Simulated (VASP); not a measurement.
# LaAs (Fm-3m) in VASP: further runs

The runs below take LaAs through single point, relaxation of cell and atoms, with PBEsol.

Program: VASP 6.6.1. These are calculated values, not measurements. Logs are shortened: lines on timing, memory, paths and dates and some standing lists are left out, and cuts for length are marked.

### 1 The structure

Symmetry: Fm-3m, No. 225, cubic system. Conventional cell: a = 6.111 Å, b = 6.111 Å, c = 6.111 Å, α = 90.00°, β = 90.00°, γ = 90.00°. La (site symmetry m-3m) is surrounded by 6 As at 3.06 Å. Around As (site symmetry m-3m) lie 6 La at 3.06 Å.

### 2 Single point, PBEsol

Input file INCAR:

```
SYSTEM = LaAs
  PREC = Accurate
  ENCUT = 520
  EDIFF = 1E-7
  ISMEAR = 0
  SIGMA = 0.1
  LREAL = .False.
  LASPH = .True.
  NELM = 100
  ALGO = Fast
  ISIF = 2
  LWAVE = .False.
  LCHARG = .True.
  GGA = PS
  LELF = .True.
  LVHAR = .True.
  NBANDS = 15
```

Input file KPOINTS:

```
regular mesh
0
Gamma
  12 12 12
  0 0 0
```

Input file POSCAR:

```
LaAs
1.0
    0.0000000000      3.0556861715      3.0556861715
    3.0556861715      0.0000000000      3.0556861715
    3.0556861715      3.0556861715      0.0000000000
La As
1 1
Direct
    0.5000000000      0.5000000000      0.5000000000
    0.0000000000      0.0000000000      0.0000000000
```

Potentials or basis: VASP PAW PBE potentials, release 64 (La, As).

Launch:

```bash
cat potpaw_PBE.64/La/POTCAR potpaw_PBE.64/As/POTCAR > POTCAR
mpirun -np 1 vasp_std > vasp.out
```

OUTCAR:

```text
SYSTEM = LaAs
   PREC = Accurate
   ENCUT = 520
   EDIFF = 1E-7
   ISMEAR = 0
   LREAL = .False.
   LASPH = .True.
   NELM = 100
   ISIF = 2
   GGA = PS

 ion  position               nearest neighbor table
   1  0.500  0.500  0.500-   2 3.06   2 3.06   2 3.06   2 3.06   2 3.06   2 3.06
   2  0.000  0.000  0.000-   1 3.06   1 3.06   1 3.06   1 3.06   1 3.06   1 3.06

  LATTYP: Found a face centered cubic cell.
 ALAT       =     6.1113723430

  Lattice vectors:

 A1 = (   0.0000000000,   3.0556861715,   3.0556861715)
 A2 = (   3.0556861715,   0.0000000000,   3.0556861715)
 A3 = (   3.0556861715,   3.0556861715,   0.0000000000)

Analysis of symmetry for initial positions (statically):
=====================================================================
 Subroutine PRICEL returns:
 Original cell was already a primitive cell.

 Routine SETGRP: Setting up the symmetry group for a
 face centered cubic supercell.

 Subroutine GETGRP returns: Found 48 space group operations
 (whereof 48 operations were pure point group operations)
 out of a pool of 48 trial point group operations.

The static configuration has the point symmetry O_h .

Analysis of symmetry for dynamics (positions and initial velocities):
=====================================================================
 Subroutine PRICEL returns:
 Original cell was already a primitive cell.

 Routine SETGRP: Setting up the symmetry group for a
 face centered cubic supercell.

 Subroutine GETGRP returns: Found 48 space group operations
 (whereof 48 operations were pure point group operations)
 out of a pool of 48 trial point group operations.

The dynamic configuration has the point symmetry O_h .

 Subroutine INISYM returns: Found 48 space group operations
 (whereof 48 operations are pure point group operations),
 and found     1 'primitive' translations

----------------------------------------------------------------------------------------

                                     Primitive cell

  volume of cell :      57.0632

  direct lattice vectors                    reciprocal lattice vectors
     0.000000000  3.055686172  3.055686172    -0.163629369  0.163629369  0.163629369
     3.055686172  0.000000000  3.055686172     0.163629369 -0.163629369  0.163629369
     3.055686172  3.055686172  0.000000000     0.163629369  0.163629369 -0.163629369

  length of vectors
     4.321392826  4.321392826  4.321392826     0.283414381  0.283414381  0.283414381

  position of ions in fractional coordinates (direct lattice)
     0.500000000  0.500000000  0.500000000
     0.000000000  0.000000000  0.000000000

  ion indices of the primitive-cell ions
   primitive index   ion index
                 1           1
                 2           2

----------------------------------------------------------------------------------------

 KPOINTS: regular mesh

Automatic generation of k-mesh.
 Grid dimensions read from file:
 generate k-points for:   12   12   12

 Generating k-lattice:

  Cartesian coordinates                     Fractional coordinates (reciprocal lattice)
    -0.013635781  0.013635781  0.013635781     0.083333333  0.000000000  0.000000000
     0.013635781 -0.013635781  0.013635781     0.000000000  0.083333333  0.000000000
     0.013635781  0.013635781 -0.013635781     0.000000000  0.000000000  0.083333333

  Length of vectors
     0.023617865  0.023617865  0.023617865

  Shift w.r.t. Gamma in fractional coordinates (k-lattice)
     0.000000000  0.000000000  0.000000000

 Subroutine IBZKPT returns following result:
 ===========================================

 Found     72 irreducible k-points:

 Following reciprocal coordinates:
            Coordinates               Weight
  0.000000  0.000000  0.000000      1.000000
  0.083333  0.000000  0.000000      8.000000
  0.166667  0.000000  0.000000      8.000000
  0.250000  0.000000  0.000000      8.000000
  0.333333  0.000000  0.000000      8.000000
  0.416667  0.000000  0.000000      8.000000
[... 16 lines left out ...]
  0.500000  0.166667  0.000000     24.000000
 -0.416667  0.166667  0.000000     24.000000
 [... further k-points ...]
   k-points           NKPTS =     72   k-points in BZ     NKDIM =     72   number of bands    NBANDS=     15
   number of dos      NEDOS =    301   number of ions     NIONS =      2
   total plane-waves  NPLWV =  32768
   dimension x,y,z NGX =    32 NGY =   32 NGZ =   32
   dimension x,y,z NGXF=    64 NGYF=   64 NGZF=   64
   ions per type =               1   1
   NGX,Y,Z   is equivalent  to a cutoff of  12.31, 12.31, 12.31 a.u.
   NGXF,Y,Z  is equivalent  to a cutoff of  24.62, 24.62, 24.62 a.u.
 SYSTEM =  LaAs
   PREC   = accura    normal or accurate (medium, high low for compatibility)
   ISTART =      0    job   : 0-new  1-cont  2-samecut
   ICHARG =      2    charge: 1-file 2-atom 10-const
   ISPIN  =      1    spin polarized calculation?
   LNONCOLLINEAR =      F non collinear calculations
   LSORBIT =      F    spin-orbit coupling
   LASPH  =      T    aspherical Exc in radial PAW
   ENCUT  =  520.0 eV  38.22 Ry    6.18 a.u.   8.03  8.03  8.03*2*pi/ulx,y,z
   NELM   =    100;   NELMIN=  2; NELMDL= -5     # of ELM steps
   EDIFF  = 0.1E-06   stopping-criterion for ELM
   LREAL  =      F    real-space projection
   EDIFFG = 0.1E-05   stopping-criterion for IOM
   NSW    =      0    number of steps for IOM
   IBRION =     -1    ionic relax: 0-MD 1-quasi-New 2-CG
   NFREE  =      0    steps in history (QN), initial steepest desc. (CG)
   ISIF   =      2    stress and relaxation
   ISYM   =      2    0-nonsym 1-usesym 2-fastsym
   POTIM  = 0.5000    time-step for ionic-motion
   TEBEG  =    0.0;   TEEND  =   0.0 temperature during run
   PSTRESS=    0.0 pullay stress
   NELECT =      16.0000    total number of electrons
   NUPDOWN=      -1.0000    fix difference up-down
   EMIN   =  10.00;   EMAX   =-10.00  energy-range for DOS
   EFERMI =   0.00;   METHOD = LEGACY
   ISMEAR =     0;   SIGMA  =   0.10  broadening in eV -4-tet -1-fermi 0-gaus
   EFERMI_NEDOS =   21; number of points for ismear=-14 and -15
   IALGO  =     68    algorithm
   IMIX   =      4    mixing-type and parameters
     AMIX     =   0.40;   BMIX     =  1.00
     AMIX_MAG =   1.60;   BMIX_MAG =  1.00
  volume/ion in A,a.u.               =      28.53       192.54
  Fermi-wavevector in a.u.,A,eV,Ry     =   1.071510  2.024860 15.621296  1.148133
  Thomas-Fermi vector in A             =   2.207252
   LORBIT       =      0    0 simple, 1 ext, 2 COOP (PROOUT), +10 PAW based schemes
   GGA     = PS    functional components
   LHFCALC =     F    Hartree Fock is set to
   AEXX    =    0.0000 exact exchange contribution
   IVDW    =     0    specifies the selected vdW correction
   LEPSILON=     F    determine dielectric tensor
   LRPA    =     F    only Hartree local field effects (RPA)
 non-spin polarized calculation
 RMM-DIIS sequential band-by-band and
 Gauss-broadening in eV      SIGMA  =   0.10
  energy-cutoff  :      520.00
  volume of cell :       57.06
 maximum number of plane-waves:      1572
   NGX = 17   NGY = 17   NGZ = 17

 number of electron      16.0000000 magnetization

 Free energy of the ion-electron system (eV)
  ---------------------------------------------------
  ext. energy  EPLUGINS =         0.00000000
  ---------------------------------------------------
  free energy    TOTEN  =       -13.53490466 eV

  energy without entropy =      -13.53416019  energy(sigma->0) =      -13.53453243

 E-fermi :   6.0372     XC(G=0):  -9.8606

 val. band max:        6.0315552252   @ k =   0.0833   0.0833   0.0000
 cond. band min:       6.1162186384   @ k =   0.3333   0.3333   0.0000
 fundamental gap:      0.0846634132
 Fermi energy:         6.0371625760

 k-point     1 :       0.0000    0.0000    0.0000
  band No.  band energies     occupation
      1     -25.9074      2.00000
      2      -9.4670      2.00000
      3      -9.4670      2.00000
      4      -9.4670      2.00000
      5      -3.8829      2.00000
      6       6.1658      0.06892
      7       6.1658      0.06892
      8       6.1658      0.06892
      9       7.6485      0.00000
     10       7.6485      0.00000
     11       7.6485      0.00000
     12       8.5458      0.00000
     13       8.5823      0.00000
     14       8.5823      0.00000
     15       9.1091      0.00000

 k-point     2 :       0.0833    0.0000    0.0000
  band No.  band energies     occupation
      1     -25.9046      2.00000
      2      -9.5181      2.00000
      3      -9.4696      2.00000
      4      -9.4696      2.00000
      5      -3.7914      2.00000
      6       5.7634      1.99989
      7       5.9282      1.87670
      8       5.9282      1.87670
      9       7.6637      0.00000
     10       7.7496      0.00000
     11       7.7496      0.00000
     12       8.6502      0.00000
     13       8.7086      0.00000
     14       8.7087      0.00000
     15       9.1115      0.00000

 k-point     3 :       0.1667    0.0000    0.0000
  band No.  band energies     occupation
      1     -25.8969      2.00000
      2      -9.6514      2.00000
      3      -9.4765      2.00000
      4      -9.4765      2.00000
      5      -3.5425      2.00000
      6       4.9555      2.00000
      7       5.4467      2.00000
      8       5.4467      2.00000
      9       7.6876      0.00000
     10       7.9960      0.00000
     11       7.9960      0.00000
     12       8.8290      0.00000
     13       8.8636      0.00000
     14       8.8638      0.00000
     15       9.1436      0.00000
[... 343 lines left out ...]
 k-point    23 :       0.5000    0.1667    0.0000
  band No.  band energies     occupation
      1     -25.8616      2.00000
      2     -10.0399      2.00000
      3      -9.5872      2.00000
      4      -9.5407      2.00000
      5      -2.7528      2.00000
      6       3.2976      2.00000
      7       4.4811      2.00000
      8       4.6049      2.00000
      9       7.9754      0.00000
     10       8.6780      0.00000
     11       8.7416      0.00000
     12       8.9465      0.00000
     13       8.9596      0.00000
     14       9.0498      0.00000
     15       9.1056      0.00000

 k-point    24 :      -0.4167    0.1667    0.0000
  band No.  band energies     occupation
      1     -25.8609      2.00000
      2     -10.0494      2.00000
      3      -9.6076      2.00000
      4      -9.5252      2.00000
      5      -2.6985      2.00000
      6       3.1939      2.00000
      7       4.4382      2.00000
      8       4.5539      2.00000
      9       8.3260      0.00000
     10       8.5921      0.00000
     11       8.6790      0.00000
     12       8.9362      0.00000
     13       8.9791      0.00000
     14       9.0527      0.00000
     15       9.0971      0.00000

 [... further k-points ...]

------------------------ aborting loop because EDIFF is reached ----------------------------------------

  FORCE on cell =-STRESS in cart. coord.  units (eV):
  Direction    XX          YY          ZZ          XY          YZ          ZX
  --------------------------------------------------------------------------------------
  -------------------------------------------------------------------------------------
  Total       -0.0071160     -0.0071160     -0.0071160      0.0000000      0.0000000     -0.0000000
  in kB       -0.1997964     -0.1997964     -0.1997964      0.0000000      0.0000000     -0.0000000
  external PRESSURE =      -0.1997964 kB  Pullay stress =       0.0000000 kB

 VOLUME and BASIS-vectors are now :
 -----------------------------------------------------------------------------
  energy-cutoff  :      520.00
  volume of cell :       57.06
      direct lattice vectors                 reciprocal lattice vectors
     0.000000000  3.055686172  3.055686172    -0.163629369  0.163629369  0.163629369
     3.055686172  0.000000000  3.055686172     0.163629369 -0.163629369  0.163629369
     3.055686172  3.055686172  0.000000000     0.163629369  0.163629369 -0.163629369

 POSITION                                       TOTAL-FORCE (eV/Angst)
 -----------------------------------------------------------------------------------
      3.05569      3.05569      3.05569        -0.000000      0.000000      0.000000
      0.00000      0.00000      0.00000         0.000000      0.000000      0.000000
 -----------------------------------------------------------------------------------
    total drift:                                0.000000     -0.000000      0.000000

  FREE ENERGIE OF THE ION-ELECTRON SYSTEM (eV)
  ---------------------------------------------------
  free  energy   TOTEN  =       -13.5349046591 eV

  energy  without entropy=      -13.5341601917  energy(sigma->0) =      -13.53453243
```

Wall time 86 s (1 thread of Intel Xeon Platinum 8488C (Sapphire Rapids), shared host); peak memory 0.24 GiB.

Results:

- Free energy: -13.5349 eV
- Pressure: 0.0 GPa
- Band gap on the k mesh: none (metal or under the smearing width)

Caveat: the PAW data sets were made with another functional, which shifts forces and pressure a little.

(Continued in part 2 of 2.)
